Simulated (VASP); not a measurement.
# Ba2CoWO6 (Fm-3m) in VASP: single point with PBEsol

Aim: the single point of Ba2CoWO6 with PBEsol.

All numbers are computed with VASP 6.6.1; they aren't measurements. Logs are shortened: lines on timing, memory, paths and dates and some standing lists are left out, and cuts for length are marked.

### Step 1. The cell of the first run

The structure is cubic, space group Fm-3m (No. 225). Conventional cell: a = 8.016 Å, b = 8.016 Å, c = 8.016 Å, α = 90.00°, β = 90.00°, γ = 90.00°. Within 3.7 Å of Ba (site symmetry -43m) lie 12 O at 2.83 Å and 4 Co at 3.47 Å and 4 W at 3.47 Å. Within 2.7 Å of Co (site symmetry m-3m) lie 6 O at 2.08 Å. Within 2.6 Å of W (site symmetry m-3m) lie 6 O at 1.93 Å. O (site symmetry 4mm) has 1 W at 1.93 Å and 1 Co at 2.08 Å within 2.6 Å.

### Step 2. Single point, PBEsol, collinear spin, ferromagnetic start

Contents of INCAR:

```
SYSTEM = Ba2CoWO6
PREC     = Accurate       ! precision mode
ENCUT    = 520            ! plane-wave cutoff, eV
EDIFF    = 1E-6           ! SCF threshold, eV
ISMEAR   = 0              ! smearing method
SIGMA    = 0.1            ! smearing width, eV
LREAL    = .False.        ! projectors in reciprocal space
LASPH    = .True.         ! aspherical terms in the spheres
NELM     = 150            ! most SCF steps
ALGO     = Normal         ! electronic algorithm
ISIF     = 2              ! what is computed and relaxed
LWAVE    = .False.        ! write WAVECAR
LCHARG   = .False.        ! write CHGCAR
ISPIN    = 2              ! spin polarisation
MAGMOM   = 0 0 2.78 0 0 0 0 0 0 0 ! initial moments
LORBIT   = 11             ! projections on sites
LMAXMIX  = 4              ! l up to which the mixer works
GGA      = PS             ! functional
NBANDS   = 54             ! bands
```

Contents of KPOINTS:

```
Automatic mesh
0
Gamma
  8 8 8
  0 0 0
```

Contents of POSCAR:

```
Ba2CoWO6
1.0
    0.0000000000      4.0079980489      4.0079980489
    4.0079980489      0.0000000000      4.0079980489
    4.0079980489      4.0079980489      0.0000000000
Ba Co W O
2 1 1 6
Direct
    0.2500000000      0.2500000000      0.2500000000
    0.7500000000      0.7500000000      0.7500000000
    0.0000000000      0.0000000000      0.0000000000
    0.5000000000      0.5000000000      0.5000000000
    0.7410481507      0.2589518493      0.2589518493
    0.2589518493      0.7410481507      0.2589518493
    0.2589518493      0.7410481507      0.7410481507
    0.7410481507      0.2589518493      0.7410481507
    0.2589518493      0.2589518493      0.7410481507
    0.7410481507      0.7410481507      0.2589518493
```

Potentials or basis: VASP PAW PBE potentials, release 64 (Ba_sv, Co, W_sv, O).

Run with:

```
> cat potpaw_PBE.64/Ba_sv/POTCAR potpaw_PBE.64/Co/POTCAR potpaw_PBE.64/W_sv/POTCAR potpaw_PBE.64/O/POTCAR > POTCAR
> mpirun -np 1 vasp_std > vasp.out
```

OUTCAR:

```text
SYSTEM = Ba2CoWO6
   PREC = Accurate
   ENCUT = 520
   EDIFF = 1E-6
   ISMEAR = 0
   LREAL = .False.
   LASPH = .True.
   NELM = 150
   ISIF = 2
   ISPIN = 2
   LORBIT = 11
   GGA = PS

 ion  position               nearest neighbor table
   1  0.250  0.250  0.250-   5 2.83   6 2.83   9 2.83   7 2.83   8 2.83   9 2.83   6 2.83   7 2.83
                            10 2.83   5 2.83   8 2.83  10 2.83   3 3.47   4 3.47   3 3.47   3 3.47
   2  0.750  0.750  0.750-   6 2.83   7 2.83   9 2.83   5 2.83   8 2.83   9 2.83   5 2.83   6 2.83
                            10 2.83   7 2.83   8 2.83  10 2.83   4 3.47   3 3.47   4 3.47   4 3.47
   3  0.000  0.000  0.000-   5 2.08   6 2.08   7 2.08   8 2.08   9 2.08  10 2.08   1 3.47   2 3.47
                             2 3.47   2 3.47   2 3.47   1 3.47   1 3.47   1 3.47
   4  0.500  0.500  0.500-   5 1.93   6 1.93   7 1.93   8 1.93   9 1.93  10 1.93   1 3.47   2 3.47
                             1 3.47   1 3.47   1 3.47   2 3.47   2 3.47   2 3.47
   5  0.741  0.259  0.259-   4 1.93   3 2.08   1 2.83   1 2.83   2 2.83   2 2.83
   6  0.259  0.741  0.259-   4 1.93   3 2.08   1 2.83   1 2.83   2 2.83   2 2.83
   7  0.259  0.741  0.741-   4 1.93   3 2.08   2 2.83   1 2.83   1 2.83   2 2.83
   8  0.741  0.259  0.741-   4 1.93   3 2.08   2 2.83   1 2.83   1 2.83   2 2.83
   9  0.259  0.259  0.741-   4 1.93   3 2.08   1 2.83   1 2.83   2 2.83   2 2.83
  10  0.741  0.741  0.259-   4 1.93   3 2.08   2 2.83   1 2.83   1 2.83   2 2.83

  LATTYP: Found a face centered cubic cell.
 ALAT       =     8.0159960978

  Lattice vectors:

 A1 = (   0.0000000000,   4.0079980489,   4.0079980489)
 A2 = (   4.0079980489,   0.0000000000,   4.0079980489)
 A3 = (   4.0079980489,   4.0079980489,   0.0000000000)

Analysis of symmetry for initial positions (statically):
=====================================================================
 Subroutine PRICEL returns:
 Original cell was already a primitive cell.

 Routine SETGRP: Setting up the symmetry group for a
 face centered cubic supercell.

 Subroutine GETGRP returns: Found 48 space group operations
 (whereof 48 operations were pure point group operations)
 out of a pool of 48 trial point group operations.

The static configuration has the point symmetry O_h .

Analysis of symmetry for dynamics (positions and initial velocities):
=====================================================================
 Subroutine PRICEL returns:
 Original cell was already a primitive cell.

 Routine SETGRP: Setting up the symmetry group for a
 face centered cubic supercell.

 Subroutine GETGRP returns: Found 48 space group operations
 (whereof 48 operations were pure point group operations)
 out of a pool of 48 trial point group operations.

The dynamic configuration has the point symmetry O_h .

Analysis of structural, dynamic, and magnetic symmetry:
=====================================================================
 Subroutine PRICEL returns:
 Original cell was already a primitive cell.

 Routine SETGRP: Setting up the symmetry group for a
 face centered cubic supercell.

 Subroutine GETGRP returns: Found 48 space group operations
 (whereof 48 operations were pure point group operations)
 out of a pool of 48 trial point group operations.

The overall configuration has the point symmetry O_h .

 Subroutine INISYM returns: Found 48 space group operations
 (whereof 48 operations are pure point group operations),
 and found     1 'primitive' translations

----------------------------------------------------------------------------------------

                                     Primitive cell

  volume of cell :     128.7693

  direct lattice vectors                    reciprocal lattice vectors
     0.000000000  4.007998049  4.007998049    -0.124750560  0.124750560  0.124750560
     4.007998049  0.000000000  4.007998049     0.124750560 -0.124750560  0.124750560
     4.007998049  4.007998049  0.000000000     0.124750560  0.124750560 -0.124750560

  length of vectors
     5.668165199  5.668165199  5.668165199     0.216074308  0.216074308  0.216074308

  position of ions in fractional coordinates (direct lattice)
     0.250000000  0.250000000  0.250000000
     0.750000000  0.750000000  0.750000000
     0.000000000  0.000000000  0.000000000
     0.500000000  0.500000000  0.500000000
     0.741048151  0.258951849  0.258951849
     0.258951849  0.741048151  0.258951849
     0.258951849  0.741048151  0.741048151
     0.741048151  0.258951849  0.741048151
     0.258951849  0.258951849  0.741048151
[... 85 lines left out ...]
   NELM   =    150;   NELMIN=  2; NELMDL= -5     # of ELM steps
   EDIFF  = 0.1E-05   stopping-criterion for ELM
   LREAL  =      F    real-space projection
   EDIFFG = 0.1E-04   stopping-criterion for IOM
   NSW    =      0    number of steps for IOM
   IBRION =     -1    ionic relax: 0-MD 1-quasi-New 2-CG
   NFREE  =      0    steps in history (QN), initial steepest desc. (CG)
   ISIF   =      2    stress and relaxation
   ISYM   =      2    0-nonsym 1-usesym 2-fastsym
   POTIM  = 0.5000    time-step for ionic-motion
   TEBEG  =    0.0;   TEEND  =   0.0 temperature during run
   PSTRESS=    0.0 pullay stress
   NELECT =      79.0000    total number of electrons
   NUPDOWN=      -1.0000    fix difference up-down
   EMIN   =  10.00;   EMAX   =-10.00  energy-range for DOS
   EFERMI =   0.00;   METHOD = LEGACY
   ISMEAR =     0;   SIGMA  =   0.10  broadening in eV -4-tet -1-fermi 0-gaus
   EFERMI_NEDOS =   21; number of points for ismear=-14 and -15
   IALGO  =     38    algorithm
   IMIX   =      4    mixing-type and parameters
     AMIX     =   0.40;   BMIX     =  1.00
     AMIX_MAG =   1.60;   BMIX_MAG =  1.00
  volume/ion in A,a.u.               =      12.88        86.90
  Fermi-wavevector in a.u.,A,eV,Ry     =   1.391062  2.628725 26.327986  1.935052
  Thomas-Fermi vector in A             =   2.514937
   LORBIT       =     11    0 simple, 1 ext, 2 COOP (PROOUT), +10 PAW based schemes
   GGA     = PS    functional components
   LHFCALC =     F    Hartree Fock is set to
   AEXX    =    0.0000 exact exchange contribution
   IVDW    =     0    specifies the selected vdW correction
   LEPSILON=     F    determine dielectric tensor
   LRPA    =     F    only Hartree local field effects (RPA)
 spin polarized calculation
 Gauss-broadening in eV      SIGMA  =   0.10
  energy-cutoff  :      520.00
  volume of cell :      128.77
 maximum number of plane-waves:      3501
   NGX = 21   NGY = 21   NGZ = 21

 number of electron      78.9999998 magnetization       2.9998431

 Free energy of the ion-electron system (eV)
  ---------------------------------------------------
  ext. energy  EPLUGINS =         0.00000000
  ---------------------------------------------------
  free energy    TOTEN  =       -80.46941492 eV

  energy without entropy =      -80.44122675  energy(sigma->0) =      -80.45532084

 E-fermi :   5.3393     XC(G=0): -11.6134

 val. band max:        5.3270730854   @ k =   0.5000   0.2500   0.1250
 cond. band min:       5.3437537273   @ k =  -0.3750   0.2500   0.0000
 fundamental gap:      0.0166806419
 Fermi energy:         5.3392590134

 spin component 1

 k-point     1 :       0.0000    0.0000    0.0000
  band No.  band energies     occupation
      1     -70.5207      1.00000
      2     -34.7819      1.00000
      3     -34.7819      1.00000
      4     -34.7819      1.00000
      5     -21.2184      1.00000
      6     -20.9452      1.00000
[... 1285 lines left out ...]
     50      11.7973      0.00000
     51      12.1238      0.00000

 [... further k-points ...]

 spin component 2

 k-point     1 :       0.0000    0.0000    0.0000
  band No.  band energies     occupation
      1     -70.5369      1.00000
      2     -34.8038      1.00000
      3     -34.8038      1.00000
      4     -34.8038      1.00000
      5     -21.2194      1.00000
      6     -20.9480      1.00000
[... 1285 lines left out ...]
     50      11.8352      0.00000
     51      12.1918      0.00000

 [... further k-points ...]

 [bands above 51 left out]

------------------------ aborting loop because EDIFF is reached ----------------------------------------

  FORCE on cell =-STRESS in cart. coord.  units (eV):
  Direction    XX          YY          ZZ          XY          YZ          ZX
  --------------------------------------------------------------------------------------
  -------------------------------------------------------------------------------------
  Total        1.8433957      1.8433957      1.8433957     -0.0000000     -0.0000000      0.0000000
  in kB       22.9359455     22.9359455     22.9359455     -0.0000000     -0.0000000      0.0000000
  external PRESSURE =      22.9359455 kB  Pullay stress =       0.0000000 kB

 VOLUME and BASIS-vectors are now :
 -----------------------------------------------------------------------------
  energy-cutoff  :      520.00
  volume of cell :      128.77
      direct lattice vectors                 reciprocal lattice vectors
     0.000000000  4.007998049  4.007998049    -0.124750560  0.124750560  0.124750560
     4.007998049  0.000000000  4.007998049     0.124750560 -0.124750560  0.124750560
     4.007998049  4.007998049  0.000000000     0.124750560  0.124750560 -0.124750560

 POSITION                                       TOTAL-FORCE (eV/Angst)
 -----------------------------------------------------------------------------------
      2.00400      2.00400      2.00400         0.000000      0.000000      0.000000
      6.01200      6.01200      6.01200         0.000000      0.000000      0.000000
      0.00000      0.00000      0.00000         0.000000      0.000000      0.000000
      4.00800      4.00800      4.00800         0.000000      0.000000      0.000000
      2.07576      4.00800      4.00800        -0.148233      0.000000      0.000000
      4.00800      2.07576      4.00800         0.000000     -0.148233      0.000000
      5.94024      4.00800      4.00800         0.148233      0.000000      0.000000
      4.00800      5.94024      4.00800         0.000000      0.148233      0.000000
      4.00800      4.00800      2.07576         0.000000      0.000000     -0.148233
      4.00800      4.00800      5.94024         0.000000      0.000000      0.148233
 -----------------------------------------------------------------------------------
    total drift:                               -0.000000     -0.000000     -0.000000

  FREE ENERGIE OF THE ION-ELECTRON SYSTEM (eV)
  ---------------------------------------------------
  free  energy   TOTEN  =       -80.4694149188 eV

  energy  without entropy=      -80.4412267534  energy(sigma->0) =      -80.45532084

 total charge

# of ion       s       p       d       tot
------------------------------------------
    1        2.000   5.630   0.325   7.956
    2        2.000   5.630   0.325   7.956
    3        0.305   0.406   7.101   7.812
    4        2.403   6.554   3.073  12.030
    5        1.559   3.459   0.000   5.018
    6        1.559   3.459   0.000   5.018
    7        1.559   3.459   0.000   5.018
    8        1.559   3.459   0.000   5.018
    9        1.559   3.459   0.000   5.018
   10        1.559   3.459   0.000   5.018
--------------------------------------------------
tot         16.060  38.974  10.825  65.859

 magnetization (x)

# of ion       s       p       d       tot
------------------------------------------
    1       -0.000  -0.000  -0.005  -0.006
    2       -0.000  -0.000  -0.005  -0.006
    3        0.008   0.008   2.569   2.585
    4        0.010   0.016  -0.044  -0.019
    5        0.007   0.064   0.000   0.071
    6        0.007   0.064   0.000   0.071
    7        0.007   0.064   0.000   0.071
    8        0.007   0.064   0.000   0.071
    9        0.007   0.064   0.000   0.071
   10        0.007   0.064   0.000   0.071
--------------------------------------------------
tot          0.060   0.406   2.515   2.981
```

Wall time 14 min (1 thread of Intel Xeon 8481C, shared host); peak memory 0.53 GiB.

Results:

* Free energy: -80.4694 eV
* Pressure: 2.3 GPa
* Largest force: 0.148 eV/Å
* Band gap on the k mesh: zero (filled and empty bands overlap)
* Net moment: 3.00 μB per cell
* Site moments: Ba -0.01; Co +2.58; W -0.02; O +0.07 μB
* Valence electrons inside the program's atomic spheres: Ba 7.96; Co 7.81; W 12.03; O 5.02

Forces on the atoms (eV/Å):
```
Ba   0.000  0.000  0.000
Ba   0.000  0.000  0.000
Co   0.000  0.000  0.000
W    0.000  0.000  0.000
O   -0.148  0.000  0.000
O    0.000 -0.148  0.000
O    0.148  0.000  0.000
O    0.000  0.148  0.000
O    0.000  0.000 -0.148
O    0.000  0.000  0.148
```

Caveat: the PAW data sets were made with another functional, which shifts forces and pressure a little; spin-orbit coupling is left out, which moves the levels of the heavy elements; a cell with one magnetic atom can't hold antiferromagnetic order, which such compounds often take; semilocal functionals often make such compounds metallic where correlation or magnetic order opens a gap, which also shifts bond lengths. With open d or f shells a metallic result of PBEsol can be an artefact of self-interaction; +U or a hybrid may open a gap.
